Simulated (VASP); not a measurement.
# Mg2CrWO6 (P1) in VASP: single point with PBEsol

Aim: the single point of Mg2CrWO6 with PBEsol.

Program: VASP 6.6.1. These are calculated values, not measurements. Logs are shortened: lines on timing, memory, paths and dates and some standing lists are left out, and cuts for length are marked.

## Step 1: The cell of the first run

The typed cell holds 20 atoms: a = 5.290 Å, b = 5.642 Å, c = 9.166 Å, α = 105.74°, β = 90.16°, γ = 117.67°.

## Step 2: Single point, PBEsol, collinear spin, ferromagnetic start

INCAR reads:

```
ALGO = Normal
EDIFF = 1E-7
ENCUT = 520
GGA = PS
ISIF = 2
ISMEAR = -1
ISPIN = 2
LASPH = True
LCHARG = False
LMAXMIX = 4
LORBIT = 11
LREAL = Auto
LWAVE = False
MAGMOM = 0 0 0 0 1.5 1.5 0 0 0 0 0 0 0 0 0 0 0 0 0 0
NBANDS = 86
NELM = 150
PREC = Accurate
SIGMA = 0.05
```

KPOINTS reads:

```
k-points
0
Gamma
  2 2 1
```

POSCAR reads:

```
Mg2CrWO6
1.0
    5.2896620000      0.0000000000      0.0000000000
   -2.6197490000      4.9967370000      0.0000000000
   -0.0263270000     -2.8221850000      8.7210850000
Mg Cr W O
4 2 2 12
Direct
    0.5702741081      0.1262996112      0.8464313787
    0.0684873700      0.1268983444      0.3507132427
    0.8290059035      0.6604501653      0.6019434508
    0.3404823624      0.6532583560      0.1049754704
    0.2706535995      0.5338671411      0.7508698746
    0.7784389415      0.5433929188      0.2554727995
    0.5193739601      0.0285116939      0.5021164224
    0.0230125487      0.0282635759      0.0032335426
    0.7170460070      0.8233493327      0.4581769356
    0.2132316318      0.8120155244      0.9551563825
    0.2623245118      0.8165191464      0.6203815236
    0.7715048812      0.8196678380      0.1206386591
    0.2479889201      0.8162186863      0.3186644781
    0.7718940408      0.8327563700      0.8183958762
    0.3578522011      0.2867373834      0.5521790007
    0.8507809726      0.2793061634      0.0429877704
    0.8115882509      0.2796157590      0.6914735953
    0.3000228168      0.2806578737      0.1924301850
    0.7807020054      0.2771679066      0.3889309644
    0.2996306494      0.2808422871      0.9005416184
```

Potentials or basis: VASP PAW PBE potentials, release 64 (Mg, Cr_pv, W_sv, O).

The run is started by

```bash
> cat potpaw_PBE.64/Mg/POTCAR potpaw_PBE.64/Cr_pv/POTCAR potpaw_PBE.64/W_sv/POTCAR potpaw_PBE.64/O/POTCAR > POTCAR
> mpirun -np 1 vasp_std > vasp.out
```

OUTCAR:

```text
EDIFF = 1E-7
   ENCUT = 520
   GGA = PS
   ISIF = 2
   ISMEAR = -1
   ISPIN = 2
   LASPH = True
   LORBIT = 11
   LREAL = Auto
   NELM = 150
   PREC = Accurate

 ion  position               nearest neighbor table
   1  0.570  0.126  0.846-  20 2.00  17 2.01  16 2.04  14 2.31  11 2.32  10 2.36   5 2.82   7 3.04
                             8 3.12   8 3.12
   2  0.068  0.127  0.351-  18 2.02  19 2.05  15 2.09  13 2.31   9 2.31  12 2.32   6 2.77   8 3.07
                             7 3.09   7 3.10
   3  0.829  0.660  0.602-   9 2.02  11 2.02  14 2.05  15 2.34  19 2.40  17 2.46   7 3.00   6 3.05
                             5 3.11   5 3.15   7 3.47   7 3.53   8 3.57
   4  0.340  0.653  0.105-  12 2.01  10 2.09  13 2.09  20 2.33  18 2.37  16 2.40   8 2.97   6 3.07
                             5 3.11   6 3.15   8 3.52   8 3.54   7 3.54
   5  0.271  0.534  0.751-  17 2.14  15 2.17  10 2.22  11 2.25  20 2.28  14 2.35   1 2.82   3 3.11
                             4 3.11   3 3.15
   6  0.778  0.543  0.255-  19 2.18  13 2.20   9 2.22  18 2.23  12 2.25  16 2.26   2 2.77   3 3.05
                             4 3.07   4 3.15
   7  0.519  0.029  0.502-   9 1.86  13 1.90  11 1.91  15 1.96  19 1.99  17 2.01   3 3.00   1 3.04
                             2 3.09   2 3.10   3 3.47   3 3.53   4 3.54
   8  0.023  0.028  0.003-  14 1.86  10 1.88  12 1.89  20 1.96  16 1.97  18 1.97   4 2.97   2 3.07
                             1 3.12   1 3.12   4 3.52   4 3.54   3 3.57
   9  0.717  0.823  0.458-   7 1.86   3 2.02   6 2.22   2 2.31
  10  0.213  0.812  0.955-   8 1.88   4 2.09   5 2.22   1 2.36
  11  0.262  0.817  0.620-   7 1.91   3 2.02   5 2.25   1 2.32
  12  0.772  0.820  0.121-   8 1.89   4 2.01   6 2.25   2 2.32
  13  0.248  0.816  0.319-   7 1.90   4 2.09   6 2.20   2 2.31
  14  0.772  0.833  0.818-   8 1.86   3 2.05   1 2.31   5 2.35
  15  0.358  0.287  0.552-   7 1.96   2 2.09   5 2.17   3 2.34
  16  0.851  0.279  0.043-   8 1.97   1 2.04   6 2.26   4 2.40
  17  0.812  0.280  0.691-   7 2.01   1 2.01   5 2.14   3 2.46
  18  0.300  0.281  0.192-   8 1.97   2 2.02   6 2.23   4 2.37
  19  0.781  0.277  0.389-   7 1.99   2 2.05   6 2.18   3 2.40
  20  0.300  0.281  0.901-   8 1.96   1 2.00   5 2.28   4 2.33

  LATTYP: Found a triclinic cell.
 ALAT       =     5.6418494725
 B/A-ratio  =     1.0041595352
 C/A-ratio  =     1.8734978339
 COS(alpha) =     0.0008194345
 COS(beta)  =     0.4676893838
 COS(gamma) =     0.5623049906

  Lattice vectors:

 A1 = (  -2.6197490000,   4.9967370000,   0.0000000000)
 A2 = (   2.6699130000,   4.9967370000,   0.0000000000)
 A3 = (  -5.2633350000,   2.8221850000,  -8.7210850000)

Analysis of symmetry for initial positions (statically):
=====================================================================
 Subroutine PRICEL returns:
 Original cell was already a primitive cell.

 Routine SETGRP: Setting up the symmetry group for a
 triclinic supercell.

 Subroutine GETGRP returns: Found  1 space group operations
 (whereof  1 operations were pure point group operations)
 out of a pool of  2 trial point group operations.

The static configuration has the point symmetry C_1 .

Analysis of symmetry for dynamics (positions and initial velocities):
=====================================================================
 Subroutine PRICEL returns:
 Original cell was already a primitive cell.

 Routine SETGRP: Setting up the symmetry group for a
 triclinic supercell.

 Subroutine GETGRP returns: Found  1 space group operations
 (whereof  1 operations were pure point group operations)
 out of a pool of  2 trial point group operations.

The dynamic configuration has the point symmetry C_1 .

Analysis of structural, dynamic, and magnetic symmetry:
=====================================================================
 Subroutine PRICEL returns:
 Original cell was already a primitive cell.

 Routine SETGRP: Setting up the symmetry group for a
 triclinic supercell.

 Subroutine GETGRP returns: Found  1 space group operations
 (whereof  1 operations were pure point group operations)
 out of a pool of  2 trial point group operations.

The overall configuration has the point symmetry C_1 .

 Subroutine INISYM returns: Found  1 space group operations
 (whereof  1 operations are pure point group operations),
 and found     1 'primitive' translations

----------------------------------------------------------------------------------------

                                     Primitive cell

  volume of cell :     230.5074

  direct lattice vectors                    reciprocal lattice vectors
     5.289662000  0.000000000  0.000000000     0.189047996  0.099116343  0.032645218
    -2.619749000  4.996737000  0.000000000     0.000000000  0.200130605  0.064763225
    -0.026327000 -2.822185000  8.721085000     0.000000000  0.000000000  0.114664632

  length of vectors
     5.289662000  5.641849472  9.166392140     0.215937270  0.210348602  0.114664632

  position of ions in fractional coordinates (direct lattice)
[... 64 lines left out ...]

 Subroutine IBZKPT returns following result:
 ===========================================

 Found      4 irreducible k-points:

 Following reciprocal coordinates:
            Coordinates               Weight
  0.000000  0.000000  0.000000      1.000000
  0.500000  0.000000 -0.000000      1.000000
  0.000000  0.500000  0.000000      1.000000
  0.500000  0.500000 -0.000000      1.000000
   k-points           NKPTS =      4   k-points in BZ     NKDIM =      4   number of bands    NBANDS=     86
   number of dos      NEDOS =    301   number of ions     NIONS =     20
   total plane-waves  NPLWV = 117600
   dimension x,y,z NGX =    40 NGY =   42 NGZ =   70
   dimension x,y,z NGXF=    80 NGYF=   84 NGZF=  140
   ions per type =               4   2   2  12
   NGX,Y,Z   is equivalent  to a cutoff of  12.57, 12.38, 12.70 a.u.
   NGXF,Y,Z  is equivalent  to a cutoff of  25.14, 24.75, 25.39 a.u.
 SYSTEM =  unknown system
   PREC   = accura    normal or accurate (medium, high low for compatibility)
   ISTART =      0    job   : 0-new  1-cont  2-samecut
   ICHARG =      2    charge: 1-file 2-atom 10-const
   ISPIN  =      2    spin polarized calculation?
   LNONCOLLINEAR =      F non collinear calculations
   LSORBIT =      F    spin-orbit coupling
   LASPH  =      T    aspherical Exc in radial PAW
   ENCUT  =  520.0 eV  38.22 Ry    6.18 a.u.   9.84 10.49 17.04*2*pi/ulx,y,z
   NELM   =    150;   NELMIN=  2; NELMDL= -5     # of ELM steps
   EDIFF  = 0.1E-06   stopping-criterion for ELM
   LREAL  =      T    real-space projection
   EDIFFG = 0.1E-05   stopping-criterion for IOM
   NSW    =      0    number of steps for IOM
   IBRION =     -1    ionic relax: 0-MD 1-quasi-New 2-CG
   NFREE  =      0    steps in history (QN), initial steepest desc. (CG)
   ISIF   =      2    stress and relaxation
   ISYM   =      2    0-nonsym 1-usesym 2-fastsym
   POTIM  = 0.5000    time-step for ionic-motion
   TEBEG  =    0.0;   TEEND  =   0.0 temperature during run
   PSTRESS=    0.0 pullay stress
   NELECT =     132.0000    total number of electrons
   NUPDOWN=      -1.0000    fix difference up-down
   EMIN   =  10.00;   EMAX   =-10.00  energy-range for DOS
   EFERMI =   0.00;   METHOD = LEGACY
   ISMEAR =    -1;   SIGMA  =   0.05  broadening in eV -4-tet -1-fermi 0-gaus
   EFERMI_NEDOS =   21; number of points for ismear=-14 and -15
   IALGO  =     38    algorithm
   IMIX   =      4    mixing-type and parameters
     AMIX     =   0.40;   BMIX     =  1.00
     AMIX_MAG =   1.60;   BMIX_MAG =  1.00
  volume/ion in A,a.u.               =      11.53        77.78
  Fermi-wavevector in a.u.,A,eV,Ry     =   1.359475  2.569035 25.145903  1.848172
  Thomas-Fermi vector in A             =   2.486220
   LORBIT       =     11    0 simple, 1 ext, 2 COOP (PROOUT), +10 PAW based schemes
   GGA     = PS    functional components
   LHFCALC =     F    Hartree Fock is set to
   AEXX    =    0.0000 exact exchange contribution
   IVDW    =     0    specifies the selected vdW correction
   LEPSILON=     F    determine dielectric tensor
   LRPA    =     F    only Hartree local field effects (RPA)
 spin polarized calculation
  energy-cutoff  :      520.00
  volume of cell :      230.51
 maximum number of plane-waves:      6237
 NGX is ok and might be reduce to    40
   NGX = 19   NGY = 21   NGZ = 35

 number of electron     132.0000015 magnetization       0.7003171

 number of electron     132.0000014 magnetization      -7.9972664

 Free energy of the ion-electron system (eV)
  ---------------------------------------------------
  ext. energy  EPLUGINS =         0.00000000
  ---------------------------------------------------
  free energy    TOTEN  =      -160.66275648 eV

  energy without entropy =     -160.62728682  energy(sigma->0) =     -160.64502165

 E-fermi :   5.5376     XC(G=0): -10.9558

 val. band max:        5.4104374364   @ k =   0.5000   0.5000  -0.0000
 cond. band min:       5.5567623467   @ k =   0.5000   0.5000  -0.0000
 fundamental gap:      0.1463249102
 Fermi energy:         5.5376481659

 spin component 1

 k-point     1 :       0.0000    0.0000    0.0000
  band No.  band energies     occupation
      1     -71.1734      1.00000
      2     -71.0924      1.00000
      3     -35.7641      1.00000
      4     -35.7412      1.00000
      5     -35.6584      1.00000
      6     -35.6356      1.00000
[... 313 lines left out ...]
     77       8.2931      0.00000
     78       8.3513      0.00000
 Fermi energy:         5.5376481659

 spin component 2

 k-point     1 :       0.0000    0.0000    0.0000
  band No.  band energies     occupation
      1     -71.3352      1.00000
      2     -71.2019      1.00000
      3     -39.2227      1.00000
      4     -39.2220      1.00000
      5     -39.1781      1.00000
      6     -39.1750      1.00000
[... 313 lines left out ...]
     77       6.8954      0.00000
     78       7.0375      0.00000
 [bands above 78 left out]

------------------------ aborting loop because EDIFF is reached ----------------------------------------

  FORCE on cell =-STRESS in cart. coord.  units (eV):
  Direction    XX          YY          ZZ          XY          YZ          ZX
  --------------------------------------------------------------------------------------
  -------------------------------------------------------------------------------------
  Total      -12.8914156     -9.4070906    -11.9502740     -1.7385172      0.2413564     -0.0713025
  in kB      -89.6037654    -65.3854288    -83.0622160    -12.0838312      1.6775849     -0.4955993
  external PRESSURE =     -79.3504701 kB  Pullay stress =       0.0000000 kB

 VOLUME and BASIS-vectors are now :
 -----------------------------------------------------------------------------
  energy-cutoff  :      520.00
  volume of cell :      230.51
      direct lattice vectors                 reciprocal lattice vectors
     5.289662000  0.000000000  0.000000000     0.189047996  0.099116343  0.032645218
    -2.619749000  4.996737000  0.000000000     0.000000000  0.200130605  0.064763225
    -0.026327000 -2.822185000  8.721085000     0.000000000  0.000000000  0.114664632

 POSITION                                       TOTAL-FORCE (eV/Angst)
 -----------------------------------------------------------------------------------
      2.66340     -1.75770      7.38180         0.155870      0.421701      0.532239
      0.02060     -0.35570      3.05860        -0.007702      0.636519      0.316778
      2.63910      1.60130      5.24960         0.099510     -0.662911      0.142493
      0.08690      2.96790      0.91550        -0.372333     -0.546503     -0.267143
      0.01330      0.54850      6.54840        -0.095946     -1.370913     -0.250690
      2.68740      1.99420      2.22800         0.048421     -1.632429     -0.824043
[... 12 lines left out ...]
      3.39330      0.28730      3.39190        -0.224947      0.852629      0.355605
      0.82550     -1.13820      7.85370        -0.409438      1.311249     -0.068912
 -----------------------------------------------------------------------------------
    total drift:                                0.000143     -0.002160      0.001866

  FREE ENERGIE OF THE ION-ELECTRON SYSTEM (eV)
  ---------------------------------------------------
  free  energy   TOTEN  =      -160.6627564763 eV

  energy  without entropy=     -160.6272868233  energy(sigma->0) =     -160.64502165

 total charge

# of ion       s       p       d       tot
------------------------------------------
    1        0.136   0.157   0.069   0.362
    2        0.132   0.149   0.064   0.346
    3        0.129   0.142   0.059   0.330
    4        0.126   0.137   0.057   0.319
    5        0.186   6.165   4.014  10.365
    6        0.187   6.168   4.018  10.372
[... 12 lines left out ...]
   19        1.550   3.462   0.000   5.012
   20        1.552   3.478   0.000   5.029
--------------------------------------------------
tot         24.351  67.793  14.374 106.519

 magnetization (x)

# of ion       s       p       d       tot
------------------------------------------
    1       -0.002  -0.001  -0.001  -0.004
    2       -0.002  -0.001  -0.001  -0.005
    3       -0.001  -0.001  -0.001  -0.002
    4       -0.000  -0.001  -0.001  -0.002
    5       -0.023  -0.024  -3.418  -3.464
    6       -0.022  -0.024  -3.420  -3.466
[... 12 lines left out ...]
   19       -0.000   0.007   0.000   0.007
   20       -0.001   0.012   0.000   0.011
--------------------------------------------------
tot         -0.069   0.037  -7.365  -7.397
```

Wall time 5.9 min (1 thread of Intel Xeon 6975P-C (Granite Rapids), shared host); peak memory 0.49 GiB.

What came out:

- Free energy: -160.6628 eV
- Pressure: -7.9 GPa
- Largest force: 2.782 eV/Å
- Band gap on the k mesh: zero (filled and empty bands overlap)
- Net moment: -8.00 μB per cell
- Site moments: Mg -0.00, -0.01 (each value once); Cr -3.46, -3.47; W -0.32, -0.22; O +0.00, +0.01 (each value once) μB
- Valence electrons inside the program's atomic spheres: Mg 0.36, 0.35, 0.33, 0.32; Cr 10.37; W 11.99, 12.04; O 5.06, 5.04, 5.05, 5.02, 5.01, 5.03 (each value once)

Forces in eV/Å, atoms in the order of the input:
```
Mg   0.156  0.422  0.532
Mg  -0.008  0.637  0.317
Mg   0.100 -0.663  0.142
Mg  -0.372 -0.547 -0.267
Cr  -0.096 -1.371 -0.251
Cr   0.048 -1.632 -0.824
W   -0.383  1.472  0.560
W   -0.022  1.760  0.348
O    1.954 -0.952 -1.064
O    1.808 -0.921 -0.853
O    0.472 -0.780  1.007
O    0.135 -1.447  1.608
O   -1.393 -0.479 -1.035
O   -1.857 -1.009 -1.810
O   -0.380  1.007  0.552
O    0.110  0.695  0.842
O   -0.058  0.708 -0.395
O    0.419  0.935  0.304
O   -0.225  0.853  0.356
O   -0.409  1.311 -0.069
```

Caveat: the k points lie up to 0.72 Å⁻¹ apart; the PAW data sets were made with another functional, which shifts forces and pressure a little; spin-orbit coupling is left out, which moves the levels of the heavy elements; semilocal functionals often make such compounds metallic where correlation or magnetic order opens a gap, which also shifts bond lengths; the run started ferromagnetic, and an antiferromagnetic order may lie lower in energy.

The gap in the log of VASP goes by the Fermi energy; the results here count the filled bands.